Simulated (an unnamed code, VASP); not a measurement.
# AlCo: VASP beside the unnamed code, part 2 of 2

One calculation is typed for both programs; each brings its own data sets. How far apart do they land? The cell is taken from a series of runs on this material, whose earlier steps may have relaxed, scaled, displaced or heated it; both programs get it as it stands.

VASP 6.6.1 and the unnamed code.

So far: Set-up; VASP: zone-centre phonons, LDA.

## 3. The unnamed code: zone-centre phonons, LDA

Level of this step: the unnamed code beside VASP: Kohn-Sham DFT, plane waves, LDA (unnamed code).

The unnamed code runs on its PAW soft_1 files.

The same cell, functional (in two slightly different forms), mesh and smearing now go to the unnamed code, which takes its cutoff from its data sets.

input.yaml reads:

```yaml
crystal:
  lattice:
    - [2.8492008774, 0.0, 0.0]
    - [0.0, 2.8492008774, 0.0]
    - [0.0, 0.0, 2.7523193638]
  atoms:
    - { symbol: Al, position: [0.0, 0.0, 0.0] }
    - { symbol: Co, position: [0.5, 0.5, 0.5] }
kpoints:
  mp_grid: { grid: [16, 16, 16] }
hamiltonian:
  xc: lda
  pseudopotentials: { kind: paw, paw: { folder: soft_1 }, xc_functional: pbe }
scf:
  occupations: { method: methfessel_paxton, width: 0.2 }
output:
  eigenvalues: true
phonons:
  method: dfpt
```

On the command line:

```console
$ dft run input.yaml --threads 4 --pin off --max-ram 10240MiB --backend cpu --events-out ev --progress --plain --runs-dir out
```

Numbers of over 12 decimals in the logs are rounded to 6 here.

What it wrote:

```text
zone centre: on kpoints.mp_grid the ground state, and the responses unless they are solved on pairs of k-points, stand on 729 of the mesh's 4096 k-points, reduced under 8 symmetry operations, with k and −k counted as one. Each operation leaves every solved displacement unchanged or reverses it
Engine: dft, x86_64-unknown-linux-gnu
Pseudopotentials: kind: paw
Pseudopotential: Al, paw, valence charge 3, recommended cutoff 420 eV (normal), soft_1/Al.paw
Pseudopotential: Co, paw, valence charge 17, recommended cutoff 420 eV (normal), soft_1/Co.paw
Functional definition: SPW92
  exchange = slater_x
  correlation = pw_c
Crystal: 2 atoms, lattice volume = 22.343 Å³
Basis set: ecut = 420 eV, 461 PW (Γ), exchange–correlation on 40×40×40 points (8 copies of the dense FFT grid, shifted against one another)
Bands: 14, of which v1, the nominal top of the filled ones, is band 10 counted from 1 (9 counted from 0)
Symmetry: 16 space group operations
k-points: 729 of 4096 (irreducible under 8 space group operations)
Non-local potential: Al, projectors of the file, l = 0: 2, l = 1: 2, l = 2: 1
Non-local potential: Co, projectors of the file, l = 0: 3, l = 1: 2, l = 2: 3, l = 3: 1
PAW form: soft (Blöchl's): semilocal exchange-correlation on the pseudo side does not see the compensation charge
PAW frozen core: Al, regenerated for the run's functional, and the local potential with it (the file was generated under x = pbe(κ = 0.804, μ = 0.219515), c = pbe(β = 0.066725))
PAW frozen core: Co, regenerated for the run's functional, and the local potential with it (the file was generated under x = pbe(κ = 0.804, μ = 0.219515), c = pbe(β = 0.066725))
PAW one-centre angular grid: Al, 110 points (default); XC on 64 Gauss nodes
PAW one-centre angular grid: Co, 590 points (default); XC on 64 Gauss nodes
Initial density: superposition of atomic densities (chi_scale 0.1, normalization cell, long waves kept (reshape's long-wave potential 0.00 eV rms))
Initial wavefunctions: pseudopotential atomic-orbital guess
Functional: x = slater, c = lda
SCF iter   1: F=—  HF=-5577.243889 eV  |F-HF|=—  |Δ(HF+E_count)|=         —  Δρ=7.43e-2  dr2=1.10e0  ethr=3.10e-3  ⟨swp⟩=4.1  Hψ=46428  notcnv=0
preconditioner: auto → none  [metal: Δε(μ)=0.012 eV  Ē_g=8.741 eV  σ=0.200 eV  W_gap=0.05  n_scr=6 (ndim 8)  ℏωp=27.2 eV  f_vac=0.000  D(μ)=0.97/eV (n_scr^D=6)  sad-step TF]
SCF iter   2: F=—  HF=-5577.206181 eV  |F-HF|=—  |Δ(HF+E_count)|=   3.77e-2  S|Δr|=    0.00e0  Δρ=8.09e-2  dr2=1.30e0  ethr=3.10e-3  ⟨swp⟩=1.0  Hψ=16038  notcnv=0
SCF iter   3: F=—  HF=-5576.990579 eV  |F-HF|=—  |Δ(HF+E_count)|=   2.16e-1  S|Δr|=    0.00e0  Δρ=1.36e-2  dr2=3.66e-2  ethr=3.10e-3  ⟨swp⟩=2.6  Hψ=16284  notcnv=0
SCF iter   4: F=—  HF=-5576.983532 eV  |F-HF|=—  |Δ(HF+E_count)|=   7.05e-3  S|Δr|=    0.00e0  Δρ=5.82e-3  dr2=6.17e-3  ethr=1.83e-4  ⟨swp⟩=1.0  Hψ=15694  notcnv=0  defer=17
SCF iter   5: F=—  HF=-5576.982000 eV  |F-HF|=—  |Δ(HF+E_count)|=   1.53e-3  S|Δr|=    0.00e0  Δρ=1.00e-3  dr2=2.01e-4  ethr=3.09e-5  ⟨swp⟩=1.2  Hψ=10451  notcnv=0  defer=17
SCF iter   6: F=—  HF=-5576.981940 eV  |F-HF|=—  |Δ(HF+E_count)|=   5.94e-5  S|Δr|=    0.00e0  Δρ=1.00e-4  dr2=1.66e-6  ethr=1.01e-6  ⟨swp⟩=2.2  Hψ=12354  notcnv=0  defer=17
SCF iter   7: F=—  HF=-5576.981936 eV  |F-HF|=—  |Δ(HF+E_count)|=   4.16e-6  S|Δr|=    0.00e0  Δρ=8.54e-6  dr2=9.23e-9  ethr=8.30e-9  ⟨swp⟩=2.1  Hψ=13881  notcnv=0  defer=17
SCF iter   8: F=—  HF=-5576.981936 eV  |F-HF|=—  |Δ(HF+E_count)|=   6.03e-9  S|Δr|=    0.00e0  Δρ=1.28e-6  dr2=1.89e-10  ethr=4.61e-11  ⟨swp⟩=2.0  Hψ=17188  notcnv=0  defer=17
SCF iter   9: F=-5576.981936 eV  HF=-5576.981936 eV  |F-HF|=5.46e-12  |Δ(HF+E_count)|=  9.91e-11  S|Δr|=    0.00e0  Δρ=1.77e-7  dr2=6.32e-12  ethr=1.00e-12  ⟨swp⟩=5.2  Hψ=43260  notcnv=0
the search or the solves at the SCF's close seem to have found levels that the self-consistency loop had missed (the run counts 2). By its estimate they hold under 1e-12 electrons; where the run keeps them, the occupations were computed again with them
SCF 1 converged in 9 iterations: F = -5576.981936 eV  dr2 = 6.32e-12
  greatest PAW one-centre occupation: 1.001 electrons in one spin orbital (limit 2), on the Co atom at site 1 (counted from 0), in its partial waves of l = 1
DFPT response loops at Γ: preconditioner auto → Kerker (q_TF=auto, 2.678 Å⁻¹) (partly filled bands, converged f_vac=0.000); β = 1.00, the filter's whole step (`scf.mixing.beta` (0.50) is not read by the response loops under this deck's `scf.mixing.preconditioner`; to damp them name `kerker` or `kerker_dos`, under which they read `scf.mixing.beta`, and type it under 1.00, their step now; both keys bind the ground state too); Broyden in place of MSR1
SCF converged after 9 iterations
Stability not checked: this state was not tested for a lower state beside it, because cold or Methfessel-Paxton smearing, or corrected tetrahedra, fill the levels in a way that the test cannot read (fill_not_monotonic; see scf.lower_state_search)
Free energy (F): -5576.981936 eV
Harris-Foulkes:  -5576.981936 eV  (|F-HF|=5.46e-12)
Internal energy: -5576.981530 eV  (E = F + TS)
E sigma→0 (E₀):  -5576.981834 eV
Entropy (-TS):   -0.000406 eV (-0.203 meV/atom)
Fermi energy:    14.728539 eV
Step filling:    the computed levels leave a gap of 0.0130 eV = 0.1 smearing widths at the electron count; against every level under it full and every level over it empty, smearing changes F+E_penalty+E_count by +0.237 meV and its σ→0 estimate by +0.338 meV
--- Per-component energies (eV) ---
  E_band       = -276.043350
  E_kinetic    = 323.794662
  E_local      = -3455.502284  (includes V_loc(G=0)·N_el)
  E_nonlocal   = 453.476609
  E_hartree    = 1561.436613
  E_xc         = -132.003484
  E_vxc        = -151.707790  (∫ρ·V_xc dr)
  E_paw        = -1958.796230  (= ΣΔE_a)
  E_vpaw       = -568.977577  (= ΣTr[D̂ρ^β])
  E_aug_tail   = -0.000038  (compensation charges beyond the density's cutoff)
  E_ewald      = -2369.861347
  E_core_change = 0.473968  (= ΣΔE_core)
  E_smearing   = -0.000406  (= −TS)
  E_closure    = -0.000000  (closes the sum)
  Σ components = -5576.981936   (vs F -5576.981936, Δ=0.00e0)
--- Band table (eV; the first three rows and the last of 729) ---
  k-point 0: bands = [... 6 lower, 11.6210, 13.8119, 13.9628, 13.9628, 20.4262, 20.4262, 21.7296, 23.5575]
  k-point 1: bands = [... 6 lower, 11.6241, 13.8175, 13.9125, 13.9125, 20.5400, 20.5400, 20.8227, 23.5486]
  k-point 2: bands = [... 6 lower, 11.6536, 13.7754, 13.7754, 13.8335, 19.3510, 20.8678, 20.8678, 23.5219]
  k-point 728: bands = [... 6 lower, 10.6749, 14.4490, 14.5857, 17.1009, 17.1009, 17.2335, 19.0930, 20.0794]
--- Phonons (Γ-DFPT): 4 representative perturbations + reference, on 729 of 4096 k-points (Σ response iterations 12) ---
  k mesh reduced under 8 symmetry operations, with k and −k counted as one. Each operation leaves every solved displacement unchanged or reverses it
  ASR residual: 1.777e-5 → 0.000e0 eV/Å²; symmetrization residual: 1.943e-6 eV/Å²
  ASR residual per site (eV/Å²): 1.78e-5 1.16e-6
  Γ frequencies (cm⁻¹): 0.00 0.00 0.00 329.68 329.82 329.82
  non-analytic LO–TO correction: not included (Born effective charges unavailable; polar crystals: no LO–TO splitting at Γ)
```

Run time: 1.9 min. Hardware: 4 threads of AMD EPYC (Zen 3), shared host; peak memory 0.97 GiB.

The column dr2 measures how far the density is from self-consistency, as an energy; F and HF (Harris–Foulkes) agree once it is small.

## 4. Differences

Known differences besides the potentials themselves: the two LDA forms differ slightly; the data sets hold 20 valence electrons in the unnamed code (on its PAW soft_1 files) and 12 in VASP; the cutoff is 420 eV in the unnamed code and 600 eV in VASP; VASP's log shows a relativistic correction to its local exchange, the unnamed code's none. Total energies have different zeros and are not compared.

Compared:

```tsv
quantity	unnamed code	VASP	difference
optical mode 1 (cm⁻¹)	329.7	331.6	-0.59 %
optical mode 2 to 3 (cm⁻¹)	329.8	332.1	-0.69 %
```

Modes are paired by rising frequency, not by their patterns, so a pair may set unlike modes beside each other; they are those without the splitting of longitudinal modes.

## 5. Summary of results

- r.m.s. difference of the optical zone-centre modes, each program's sorted by frequency (zone-centre phonons, LDA): 2.2 cm⁻¹
- difference in optical mode 2 to 3 (zone-centre phonons, LDA): -0.7 %

What this shows: The r.m.s. difference of the optical zone-centre modes, each program's sorted by frequency is 2.2 cm⁻¹ (zone-centre phonons, LDA). The data sets hold unlike numbers of valence electrons (20 in the unnamed code and 12 in VASP), so part of the differences may come from the potentials. Among the rows given in per cent, the largest difference of the zone-centre phonons, LDA pair is in optical mode 2 to 3, -0.7 %. How closely two codes agree says nothing of how well the functional describes the real material.

[Lines on the potential files, build, host, timing and source positions are cut from VASP's logs without a mark.]

[Logs are printed without paths, hosts, clocks, repeated set-up lines and the standing remarks that a program may print on its own settings, such as how far it seeks lower states.]

[Hosts, paths, dates, database ids (printed as entryN), source tags and the programs' standing remarks are cut or masked in the printed files.]

[VASP runs that did not converge can be left out without a line of their own.]
